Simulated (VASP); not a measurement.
# BeSe (F-43m) in VASP: single point with PBEsol

Aim: the single point of BeSe with PBEsol.

Program: VASP 6.6.1. These are calculated values, not measurements. Logs are shortened: lines on timing, memory, paths and dates and some standing lists are left out, and cuts for length are marked.

**1. The cell of the first run**

Symmetry: F-43m, No. 216, cubic system. The conventional cell has a = 5.070 Å, b = 5.070 Å, c = 5.070 Å, α = 90.00°, β = 90.00°, γ = 90.00°. Be (site symmetry -43m) has 4 Se at 2.20 Å within 2.9 Å. Se (site symmetry -43m) has 4 Be at 2.20 Å within 2.9 Å.

**2. Single point, PBEsol**

INCAR reads:

```
SYSTEM = BeSe
PREC = Accurate ; ENCUT = 600
EDIFF = 1E-6 ; ISMEAR = 0
SIGMA = 0.1 ; LREAL = .False.
LASPH = .True. ; NELM = 120
ALGO = Normal ; ISIF = 2
LWAVE = .False. ; LCHARG = .False.
GGA = PS ; NBANDS = 11
GGA_COMPAT = .False.
```

KPOINTS reads:

```
Automatic mesh
0
Gamma
  6 6 6
  0 0 0
```

POSCAR reads:

```
BeSe
1.0
    0.0000000000      2.5350000000      2.5350000000
    2.5350000000      0.0000000000      2.5350000000
    2.5350000000      2.5350000000      0.0000000000
Be Se
1 1
Direct
    0.0000000000      0.0000000000      0.0000000000
    0.2500000000      0.2500000000      0.2500000000
```

Potentials or basis: VASP PAW PBE potentials, release 64 (Be, Se).

Started as:

```console
cat potpaw_PBE.64/Be/POTCAR potpaw_PBE.64/Se/POTCAR > POTCAR
mpirun -np 1 vasp_std > vasp.out
```

OUTCAR:

```text
SYSTEM = BeSe
   PREC = Accurate
   ENCUT = 600
   EDIFF = 1E-6
   ISMEAR = 0
   LREAL = .False.
   LASPH = .True.
   NELM = 120
   ISIF = 2
   GGA = PS

 ion  position               nearest neighbor table
   1  0.000  0.000  0.000-   2 2.20   2 2.20   2 2.20   2 2.20
   2  0.250  0.250  0.250-   1 2.20   1 2.20   1 2.20   1 2.20

  LATTYP: Found a face centered cubic cell.
 ALAT       =     5.0700000000

  Lattice vectors:

 A1 = (   0.0000000000,   2.5350000000,   2.5350000000)
 A2 = (   2.5350000000,   0.0000000000,   2.5350000000)
 A3 = (   2.5350000000,   2.5350000000,   0.0000000000)

Analysis of symmetry for initial positions (statically):
=====================================================================
 Subroutine PRICEL returns:
 Original cell was already a primitive cell.

 Routine SETGRP: Setting up the symmetry group for a
 face centered cubic supercell.

 Subroutine GETGRP returns: Found 24 space group operations
 (whereof 24 operations were pure point group operations)
 out of a pool of 48 trial point group operations.

The static configuration has the point symmetry T_d .

Analysis of symmetry for dynamics (positions and initial velocities):
=====================================================================
 Subroutine PRICEL returns:
 Original cell was already a primitive cell.

 Routine SETGRP: Setting up the symmetry group for a
 face centered cubic supercell.

 Subroutine GETGRP returns: Found 24 space group operations
 (whereof 24 operations were pure point group operations)
 out of a pool of 48 trial point group operations.

The dynamic configuration has the point symmetry T_d .

 Subroutine INISYM returns: Found 24 space group operations
 (whereof 24 operations are pure point group operations),
 and found     1 'primitive' translations

----------------------------------------------------------------------------------------

                                     Primitive cell

  volume of cell :      32.5810

  direct lattice vectors                    reciprocal lattice vectors
     0.000000000  2.535000000  2.535000000    -0.197238659  0.197238659  0.197238659
     2.535000000  0.000000000  2.535000000     0.197238659 -0.197238659  0.197238659
     2.535000000  2.535000000  0.000000000     0.197238659  0.197238659 -0.197238659

  length of vectors
     3.585031381  3.585031381  3.585031381     0.341627378  0.341627378  0.341627378

  position of ions in fractional coordinates (direct lattice)
     0.000000000  0.000000000  0.000000000
     0.250000000  0.250000000  0.250000000

  ion indices of the primitive-cell ions
   primitive index   ion index
                 1           1
                 2           2

----------------------------------------------------------------------------------------

 KPOINTS: Automatic mesh

Automatic generation of k-mesh.
 Grid dimensions read from file:
 generate k-points for:    6    6    6

 Generating k-lattice:

  Cartesian coordinates                     Fractional coordinates (reciprocal lattice)
    -0.032873110  0.032873110  0.032873110     0.166666667  0.000000000  0.000000000
     0.032873110 -0.032873110  0.032873110     0.000000000  0.166666667  0.000000000
     0.032873110  0.032873110 -0.032873110     0.000000000  0.000000000  0.166666667

  Length of vectors
     0.056937896  0.056937896  0.056937896

  Shift w.r.t. Gamma in fractional coordinates (k-lattice)
     0.000000000  0.000000000  0.000000000

 Subroutine IBZKPT returns following result:
 ===========================================

 Found     16 irreducible k-points:

 Following reciprocal coordinates:
            Coordinates               Weight
  0.000000  0.000000  0.000000      1.000000
  0.166667  0.000000  0.000000      8.000000
  0.333333  0.000000  0.000000      8.000000
  0.500000  0.000000  0.000000      4.000000
  0.166667  0.166667  0.000000      6.000000
  0.333333  0.166667  0.000000     24.000000
[... 8 lines left out ...]
 -0.333333  0.333333  0.166667     24.000000
 -0.333333  0.500000  0.166667     12.000000
   k-points           NKPTS =     16   k-points in BZ     NKDIM =     16   number of bands    NBANDS=     11
   number of dos      NEDOS =    301   number of ions     NIONS =      2
   total plane-waves  NPLWV =  27000
   dimension x,y,z NGX =    30 NGY =   30 NGZ =   30
   dimension x,y,z NGXF=    60 NGYF=   60 NGZF=   60
   ions per type =               1   1
   NGX,Y,Z   is equivalent  to a cutoff of  13.91, 13.91, 13.91 a.u.
   NGXF,Y,Z  is equivalent  to a cutoff of  27.82, 27.82, 27.82 a.u.
 SYSTEM =  BeSe
   PREC   = accura    normal or accurate (medium, high low for compatibility)
   ISTART =      0    job   : 0-new  1-cont  2-samecut
   ICHARG =      2    charge: 1-file 2-atom 10-const
   ISPIN  =      1    spin polarized calculation?
   LNONCOLLINEAR =      F non collinear calculations
   LSORBIT =      F    spin-orbit coupling
   LASPH  =      T    aspherical Exc in radial PAW
   ENCUT  =  600.0 eV  44.10 Ry    6.64 a.u.   7.16  7.16  7.16*2*pi/ulx,y,z
   NELM   =    120;   NELMIN=  2; NELMDL= -5     # of ELM steps
   EDIFF  = 0.1E-05   stopping-criterion for ELM
   LREAL  =      F    real-space projection
   EDIFFG = 0.1E-04   stopping-criterion for IOM
   NSW    =      0    number of steps for IOM
   IBRION =     -1    ionic relax: 0-MD 1-quasi-New 2-CG
   NFREE  =      0    steps in history (QN), initial steepest desc. (CG)
   ISIF   =      2    stress and relaxation
   ISYM   =      2    0-nonsym 1-usesym 2-fastsym
   POTIM  = 0.5000    time-step for ionic-motion
   TEBEG  =    0.0;   TEEND  =   0.0 temperature during run
   PSTRESS=    0.0 pullay stress
   NELECT =       8.0000    total number of electrons
   NUPDOWN=      -1.0000    fix difference up-down
   EMIN   =  10.00;   EMAX   =-10.00  energy-range for DOS
   EFERMI =   0.00;   METHOD = LEGACY
   ISMEAR =     0;   SIGMA  =   0.10  broadening in eV -4-tet -1-fermi 0-gaus
   EFERMI_NEDOS =   21; number of points for ismear=-14 and -15
   IALGO  =     38    algorithm
   IMIX   =      4    mixing-type and parameters
     AMIX     =   0.40;   BMIX     =  1.00
     AMIX_MAG =   1.60;   BMIX_MAG =  1.00
  volume/ion in A,a.u.               =      16.29       109.93
  Fermi-wavevector in a.u.,A,eV,Ry     =   1.025141  1.937235 14.298549  1.050914
  Thomas-Fermi vector in A             =   2.158965
   LORBIT       =      0    0 simple, 1 ext, 2 COOP (PROOUT), +10 PAW based schemes
   GGA     = PS    functional components
   LHFCALC =     F    Hartree Fock is set to
   AEXX    =    0.0000 exact exchange contribution
   IVDW    =     0    specifies the selected vdW correction
   LEPSILON=     F    determine dielectric tensor
   LRPA    =     F    only Hartree local field effects (RPA)
 non-spin polarized calculation
 Gauss-broadening in eV      SIGMA  =   0.10
  energy-cutoff  :      600.00
  volume of cell :       32.58
 maximum number of plane-waves:      1106
 NGX is ok and might be reduce to    30
   NGX = 15   NGY = 15   NGZ = 15

 number of electron       7.9999999 magnetization

 Free energy of the ion-electron system (eV)
  ---------------------------------------------------
  ext. energy  EPLUGINS =         0.00000000
  ---------------------------------------------------
  free energy    TOTEN  =        -9.43229369 eV

  energy without entropy =       -9.43229369  energy(sigma->0) =       -9.43229369

 E-fermi :   4.2206     XC(G=0):  -9.7621

 val. band max:        3.7085264274   @ k =   0.0000   0.0000   0.0000
 cond. band min:       6.0783485457   @ k =   0.5000   0.5000   0.0000
 fundamental gap:      2.3698221183
 Fermi energy:         4.2205501671

 k-point     1 :       0.0000    0.0000    0.0000
  band No.  band energies     occupation
      1     -10.4133      2.00000
      2       3.7085      2.00000
      3       3.7085      2.00000
      4       3.7085      2.00000
      5       8.2543      0.00000
      6       8.6713      0.00000
      7       8.6713      0.00000
      8       8.6713      0.00000
      9      15.8315      0.00000
     10      16.3243      0.00000
     11      16.3243      0.00000

 k-point     2 :       0.1667    0.0000    0.0000
  band No.  band energies     occupation
      1     -10.1251      2.00000
      2       1.5794      2.00000
      3       3.3366      2.00000
      4       3.3366      2.00000
      5       8.3078      0.00000
      6       9.2587      0.00000
      7       9.2587      0.00000
      8      10.7797      0.00000
      9      15.0261      0.00000
     10      15.0261      0.00000
     11      15.9055      0.00000

 k-point     3 :       0.3333    0.0000    0.0000
  band No.  band energies     occupation
      1      -9.4143      2.00000
      2      -1.1439      2.00000
      3       2.7821      2.00000
      4       2.7821      2.00000
      5       8.1801      0.00000
      6       9.7037      0.00000
      7       9.7037      0.00000
      8      13.2520      0.00000
      9      15.7170      0.00000
     10      15.7170      0.00000
     11      15.9262      0.00000

 k-point     4 :       0.5000    0.0000    0.0000
  band No.  band energies     occupation
      1      -8.9443      2.00000
      2      -2.3399      2.00000
      3       2.5605      2.00000
      4       2.5605      2.00000
      5       8.1183      0.00000
      6       9.6190      0.00000
      7       9.6190      0.00000
      8      13.6265      0.00000
      9      17.4156      0.00000
     10      18.1991      0.00000
     11      18.1991      0.00000

 k-point     5 :       0.1667    0.1667    0.0000
  band No.  band energies     occupation
      1     -10.0289      2.00000
      2       1.9216      2.00000
      3       2.6683      2.00000
      4       2.6683      2.00000
      5       7.8893      0.00000
      6      10.0153      0.00000
      7      10.3490      0.00000
      8      10.3490      0.00000
      9      13.2548      0.00000
     10      16.9200      0.00000
     11      17.1003      0.00000
[... 99 lines left out ...]
 k-point    13 :       0.5000    0.5000    0.0000
  band No.  band energies     occupation
      1      -8.4417      2.00000
      2      -1.6344      2.00000
      3       0.8710      2.00000
      4       0.8710      2.00000
      5       6.0783      0.00000
      6       7.7988      0.00000
      7      15.7505      0.00000
      8      15.7505      0.00000
      9      18.7728      0.00000
     10      18.8455      0.00000
     11      20.2614      0.00000

 k-point    14 :       0.5000    0.3333    0.1667
  band No.  band energies     occupation
      1      -8.8917      2.00000
      2      -0.9837      2.00000
      3       0.4771      2.00000
      4       1.6151      2.00000
      5       8.7293      0.00000
      6      10.0365      0.00000
      7      10.6484      0.00000
      8      13.3546      0.00000
      9      15.9396      0.00000
     10      16.8780      0.00000
     11      19.5510      0.00000

 k-point    15 :      -0.3333    0.3333    0.1667
  band No.  band energies     occupation
      1      -8.5512      2.00000
      2      -1.4357      2.00000
      3      -0.0040      2.00000
      4       1.1240      2.00000
      5       9.2881      0.00000
      6       9.8406      0.00000
      7      12.5910      0.00000
      8      12.8857      0.00000
      9      14.3253      0.00000
     10      18.6440      0.00000
     11      19.0320      0.00000

 k-point    16 :      -0.3333    0.5000    0.1667
  band No.  band energies     occupation
      1      -8.4098      2.00000
      2      -1.2140      2.00000
      3       0.0508      2.00000
      4       0.3068      2.00000
      5       8.1830      0.00000
      6       9.5982      0.00000
      7      12.7607      0.00000
      8      13.5388      0.00000
      9      17.4964      0.00000
     10      17.6320      0.00000
     11      20.0103      0.00000

------------------------ aborting loop because EDIFF is reached ----------------------------------------

  FORCE on cell =-STRESS in cart. coord.  units (eV):
  Direction    XX          YY          ZZ          XY          YZ          ZX
  --------------------------------------------------------------------------------------
  -------------------------------------------------------------------------------------
  Total        0.6779368      0.6779368      0.6779368      0.0000000      0.0000000     -0.0000000
  in kB       33.3377203     33.3377203     33.3377203      0.0000000      0.0000000     -0.0000000
  external PRESSURE =      33.3377203 kB  Pullay stress =       0.0000000 kB

 VOLUME and BASIS-vectors are now :
 -----------------------------------------------------------------------------
  energy-cutoff  :      600.00
  volume of cell :       32.58
      direct lattice vectors                 reciprocal lattice vectors
     0.000000000  2.535000000  2.535000000    -0.197238659  0.197238659  0.197238659
     2.535000000  0.000000000  2.535000000     0.197238659 -0.197238659  0.197238659
     2.535000000  2.535000000  0.000000000     0.197238659  0.197238659 -0.197238659

 POSITION                                       TOTAL-FORCE (eV/Angst)
 -----------------------------------------------------------------------------------
      0.00000      0.00000      0.00000         0.000000      0.000000      0.000000
      1.26750      1.26750      1.26750        -0.000000     -0.000000     -0.000000
 -----------------------------------------------------------------------------------
    total drift:                                0.000000      0.000000      0.000000

  FREE ENERGIE OF THE ION-ELECTRON SYSTEM (eV)
  ---------------------------------------------------
  free  energy   TOTEN  =        -9.4322936901 eV

  energy  without entropy=       -9.4322936901  energy(sigma->0) =       -9.43229369
```

Wall time 4.7 s (1 thread of Intel Xeon 6975P-C (Granite Rapids), shared host); peak memory 0.16 GiB.

What came out:

```yaml
Free_energy: -9.4323 eV
Pressure: 3.3 GPa
Band_gap_on_the_k_mesh: 2.37 eV, indirect (least direct gap 4.55 eV)
```

Levels at points of the mesh, in eV from the valence-band top:
| k point | band 1 | band 2 | band 3 | band 4 | band 5 | band 6 | band 7 | band 8 | band 9 |
| --- | --- | --- | --- | --- | --- | --- | --- | --- | --- |
| (0.00, 0.00, 0.00) | -14.12 | 0.00 | 0.00 | 0.00 | 4.55 | 4.96 | 4.96 | 4.96 | 12.12 |
| (0.50, 0.00, 0.00) | -12.65 | -6.05 | -1.15 | -1.15 | 4.41 | 5.91 | 5.91 | 9.92 | 13.71 |
| (0.50, 0.50, 0.00) | -12.15 | -5.34 | -2.84 | -2.84 | 2.37 | 4.09 | 12.04 | 12.04 | 15.06 |

Caveat: the PAW data sets were made with another functional, which shifts forces and pressure a little. A k mesh can miss the band edges.
